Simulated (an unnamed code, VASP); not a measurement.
# HfN: VASP beside the unnamed code, part 2 of 2

One calculation is typed for both programs; each brings its own data sets. How far apart do they land? The cell is taken from a series of runs on this material, whose earlier steps may have relaxed, scaled, displaced or heated it; both programs get it as it stands.

VASP 6.6.1 and the unnamed code.

So far: The starting structure; VASP: zone-centre phonons, LDA.

## 3. The unnamed code: zone-centre phonons, LDA

Level of this step: the unnamed code beside VASP: Kohn-Sham DFT, plane waves, LDA (unnamed code).

The unnamed code runs on its PAW soft_1 files.

The same cell, functional (in two slightly different forms), mesh and smearing now go to the unnamed code, which takes its cutoff from its data sets.

input.yaml reads:

```yaml
crystal:
  lattice:
    - [0.0, 2.2373351055, 2.2117285665]
    - [2.2373351055, 0.0, 2.2117285665]
    - [2.2373351055, 2.2373351055, 0.0]
  atoms:
    - { symbol: "N", position: [0.5, 0.5, 0.5] }
    - { symbol: Hf, position: [0.0, 0.0, 0.0] }
kpoints:
  mp_grid: { grid: [16, 16, 16] }
hamiltonian:
  xc: lda
  pseudopotentials: { kind: paw, paw: { folder: soft_1 }, xc_functional: pbe }
scf:
  occupations: { method: methfessel_paxton, width: 0.2 }
output:
  eigenvalues: true
phonons:
  method: dfpt
```

Started as:

```
> dft run input.yaml --threads 4 --pin off --max-ram 10240MiB --backend cpu --events-out ev --progress --plain --runs-dir out
```

Numbers of over 12 decimals in the logs are rounded to 6 here.

Output:

```text
zone centre: on kpoints.mp_grid the ground state, and the responses unless they are solved on pairs of k-points, stand on 621 of the mesh's 4096 k-points, reduced under 8 symmetry operations, with k and −k counted as one. Each operation leaves every solved displacement unchanged or reverses it
Engine: dft, aarch64-unknown-linux-gnu
Pseudopotentials: kind: paw
Pseudopotential: N, paw, valence charge 5, recommended cutoff 420 eV (normal), soft_1/N.paw
Pseudopotential: Hf, paw, valence charge 26, recommended cutoff 420 eV (normal), soft_1/Hf.paw
Functional definition: SPW92
  exchange = slater_x
  correlation = pw_c
Crystal: 2 atoms, lattice volume = 22.142 Å³
Basis set: ecut = 420 eV, 411 PW (Γ), exchange–correlation on 48×48×48 points (8 copies of the dense FFT grid, shifted against one another)
Bands: 20, of which v1, the nominal top of the filled ones, is band 16 counted from 1 (15 counted from 0)
Symmetry: 16 space group operations
k-points: 621 of 4096 (irreducible under 8 space group operations)
Non-local potential: N, projectors of the file, l = 0: 2, l = 1: 2, l = 2: 1
Non-local potential: Hf, projectors of the file, l = 0: 3, l = 1: 2, l = 2: 2, l = 3: 3
PAW form: soft (Blöchl's): semilocal exchange-correlation on the pseudo side does not see the compensation charge
PAW frozen core: N, regenerated for the run's functional, and the local potential with it (the file was generated under x = pbe(κ = 0.804, μ = 0.219515), c = pbe(β = 0.066725))
PAW frozen core: Hf, regenerated for the run's functional, and the local potential with it (the file was generated under x = pbe(κ = 0.804, μ = 0.219515), c = pbe(β = 0.066725))
PAW one-centre angular grid: N, 110 points (default); XC on 64 Gauss nodes
PAW one-centre angular grid: Hf, 590 points (default); XC on 64 Gauss nodes
Initial density: superposition of atomic densities (chi_scale 0.1, normalization cell, long waves kept (reshape's long-wave potential 0.00 eV rms))
Initial wavefunctions: pseudopotential atomic-orbital guess
Functional: x = slater, c = lda
SCF iter   1: F=—  HF=-15855.338229 eV  |F-HF|=—  |Δ(HF+E_count)|=         —  Δρ=4.72e-2  dr2=3.10e-1  ethr=3.10e-3  ⟨swp⟩=4.8  Hψ=53446  notcnv=0
preconditioner: auto → Kerker (q_TF=auto, 2.886 Å⁻¹)  [metal: Δε(μ)=0.015 eV  Ē_g=19.251 eV  σ=0.200 eV  W_gap=0.06  n_scr=14 (ndim 8)  ℏωp=42.5 eV  f_vac=0.000  D(μ)=0.55/eV (n_scr^D=0)]
SCF iter   2: F=—  HF=-15855.290382 eV  |F-HF|=—  |Δ(HF+E_count)|=   4.78e-2  S|Δr|=    0.00e0  Δρ=2.79e-2  dr2=7.84e-2  ethr=9.98e-4  ⟨swp⟩=1.2  Hψ=17512  notcnv=0
SCF iter   3: F=—  HF=-15855.275370 eV  |F-HF|=—  |Δ(HF+E_count)|=   1.50e-2  S|Δr|=    0.00e0  Δρ=7.50e-3  dr2=9.40e-3  ethr=2.53e-4  ⟨swp⟩=1.0  Hψ=12282  notcnv=0
SCF iter   4: F=—  HF=-15855.273130 eV  |F-HF|=—  |Δ(HF+E_count)|=   2.24e-3  S|Δr|=    0.00e0  Δρ=1.66e-3  dr2=4.45e-4  ethr=3.03e-5  ⟨swp⟩=2.2  Hψ=22129  notcnv=0
SCF iter   5: F=—  HF=-15855.273221 eV  |F-HF|=—  |Δ(HF+E_count)|=   9.11e-5  S|Δr|=    0.00e0  Δρ=7.23e-4  dr2=8.60e-5  ethr=1.44e-6  ⟨swp⟩=3.1  Hψ=24714  notcnv=0
SCF iter   6: F=—  HF=-15855.273048 eV  |F-HF|=—  |Δ(HF+E_count)|=   1.73e-4  S|Δr|=    0.00e0  Δρ=2.27e-4  dr2=5.79e-6  ethr=2.78e-7  ⟨swp⟩=2.6  Hψ=25173  notcnv=0  defer=1
SCF iter   7: F=—  HF=-15855.273045 eV  |F-HF|=—  |Δ(HF+E_count)|=   2.42e-6  S|Δr|=    0.00e0  Δρ=3.52e-5  dr2=1.58e-7  ethr=1.87e-8  ⟨swp⟩=2.2  Hψ=19997  notcnv=0  defer=1
SCF iter   8: F=—  HF=-15855.273046 eV  |F-HF|=—  |Δ(HF+E_count)|=   5.40e-7  S|Δr|=    0.00e0  Δρ=1.43e-5  dr2=5.31e-8  ethr=5.10e-10  ⟨swp⟩=2.4  Hψ=23039  notcnv=0  defer=1
SCF iter   9: F=—  HF=-15855.273046 eV  |F-HF|=—  |Δ(HF+E_count)|=   1.03e-8  S|Δr|=    0.00e0  Δρ=2.53e-6  dr2=1.04e-9  ethr=1.71e-10  ⟨swp⟩=2.8  Hψ=21131  notcnv=0  defer=1
SCF iter  10: F=—  HF=-15855.273046 eV  |F-HF|=—  |Δ(HF+E_count)|=  7.28e-11  S|Δr|=    0.00e0  Δρ=8.30e-7  dr2=1.70e-10  ethr=3.36e-12  ⟨swp⟩=2.2  Hψ=22247  notcnv=0  defer=1
SCF iter  11: F=-15855.273046 eV  HF=-15855.273046 eV  |F-HF|=7.28e-12  |Δ(HF+E_count)|=  5.09e-11  S|Δr|=    0.00e0  Δρ=5.59e-8  dr2=4.78e-13  ethr=1.00e-12  ⟨swp⟩=6.9  Hψ=75546  notcnv=0
SCF 1 converged in 11 iterations: F = -15855.273046 eV  dr2 = 4.78e-13
  greatest PAW one-centre occupation: 0.998 electrons in one spin orbital (limit 2), on the Hf atom at site 1 (counted from 0), in its partial waves of l = 3
DFPT response loops at Γ: preconditioner auto → Kerker (q_TF=auto, 2.886 Å⁻¹) (partly filled bands, converged f_vac=0.000); β = 1.00, the filter's whole step (`scf.mixing.beta` (0.50) is not read by the response loops under this deck's `scf.mixing.preconditioner`; to damp them name `kerker` or `kerker_dos`, under which they read `scf.mixing.beta`, and type it under 1.00, their step now; both keys bind the ground state too); Broyden in place of MSR1
SCF converged after 11 iterations
Stability not checked: this state was not tested for a lower state beside it, because cold or Methfessel-Paxton smearing, or corrected tetrahedra, fill the levels in a way that the test cannot read (fill_not_monotonic; see scf.lower_state_search)
Free energy (F): -15855.273046 eV
Harris-Foulkes:  -15855.273046 eV  (|F-HF|=7.28e-12)
Internal energy: -15855.272774 eV  (E = F + TS)
E sigma→0 (E₀):  -15855.272978 eV
Entropy (-TS):   -0.000272 eV (-0.136 meV/atom)
Fermi energy:    22.716049 eV
--- Per-component energies (eV) ---
  E_band       = 148.676070
  E_kinetic    = 542.318711
  E_local      = -5843.572774  (includes V_loc(G=0)·N_el)
  E_nonlocal   = 111.506344
  E_hartree    = 2881.845144
  E_xc         = -325.654106
  E_vxc        = -333.197446  (∫ρ·V_xc dr)
  E_paw        = -7575.486449  (= ΣΔE_a)
  E_vpaw       = -92.069972  (= ΣTr[D̂ρ^β])
  E_aug_tail   = 0.000967  (compensation charges beyond the density's cutoff)
  E_ewald      = -5648.767743
  E_core_change = 2.537132  (= ΣΔE_core)
  E_smearing   = -0.000272  (= −TS)
  E_closure    = 0.000000  (closes the sum)
  Σ components = -15855.273046   (vs F -15855.273046, Δ=0.00e0)
--- Band table (eV; the first three rows and the last of 621) ---
  k-point 0: bands = [... 12 lower, 19.7864, 19.7864, 19.8555, 22.2253, 22.2253, 22.3587, 24.5986, 24.6394]
  k-point 1: bands = [... 12 lower, 19.3798, 19.5178, 19.5709, 22.3751, 22.3764, 22.4935, 24.9279, 24.9613]
  k-point 2: bands = [... 12 lower, 18.4455, 18.9108, 18.9585, 22.6504, 22.7632, 22.8338, 25.7725, 25.7741]
  k-point 620: bands = [... 12 lower, 17.4585, 18.6624, 19.0888, 19.0888, 26.9460, 28.4833, 28.4833, 28.7985]
--- Phonons (Γ-DFPT): 4 representative perturbations + reference, on 621 of 4096 k-points (Σ response iterations 12) ---
  k mesh reduced under 8 symmetry operations, with k and −k counted as one. Each operation leaves every solved displacement unchanged or reverses it
  ASR residual: 2.764e-5 → 0.000e0 eV/Å²; symmetrization residual: 1.869e-6 eV/Å²
  ASR residual per site (eV/Å²): 9.21e-6 2.76e-5
  Γ frequencies (cm⁻¹): 0.00 0.00 0.00 509.77 509.77 544.82
  non-analytic LO–TO correction: not included (Born effective charges unavailable; polar crystals: no LO–TO splitting at Γ)
```

Wall time 42 s (4 threads of Arm Neoverse V1, shared host); peak memory 1.1 GiB.

In the SCF lines HF is the Harris–Foulkes energy and dr2 the Hartree energy of the density residual, in eV; the loop may stop once dr2 is under the threshold and the program's other checks hold. Hψ counts applications of the Hamiltonian.

## 4. Side by side

Known differences besides the potentials themselves: the data sets hold 31 valence electrons in the unnamed code (on its PAW soft_1 files) and 15 in VASP; the cutoff is 420 eV in the unnamed code and 600 eV in VASP; VASP's log shows a relativistic correction to its local exchange, the unnamed code's none. Total energies have different zeros and are not compared.

Compared:

```csv
quantity,unnamed code,VASP,difference
optical mode 1 to 2 (cm⁻¹),509.8,512.6,-0.54 %
optical mode 3 (cm⁻¹),544.8,547.5,-0.49 %
```

Modes are paired by rising frequency, not by their patterns, so a pair may set unlike modes beside each other; they are those without the splitting of longitudinal modes.

## 5. Summary of results

```json
{
  "r.m.s. difference of the optical zone-centre modes, each program's sorted by frequency (zone-centre phonons, LDA)": "2.8 cm⁻¹",
  "difference in optical mode 1 to 2 (zone-centre phonons, LDA)": "-0.5 %"
}
```

In words: The r.m.s. difference of the optical zone-centre modes, each program's sorted by frequency is 2.8 cm⁻¹ (zone-centre phonons, LDA). The data sets hold unlike numbers of valence electrons (31 in the unnamed code and 15 in VASP), so part of the differences may come from the potentials. Among the rows given in per cent, the largest difference of the zone-centre phonons, LDA pair is in optical mode 1 to 2, -0.5 %. Such differences can come from data sets, numerical settings and the points named under the comparisons, not from the functional's error against experiment.

[Lines on the potential files, build, host, timing and source positions are cut from VASP's logs without a mark.]

[Logs are printed without paths, hosts, clocks, repeated set-up lines and the standing remarks that a program may print on its own settings, such as how far it seeks lower states.]

[Hosts, paths, dates, database ids (printed as entryN), source tags and the programs' standing remarks are cut or masked in the printed files.]

[VASP runs that did not converge can be left out without a line of their own.]
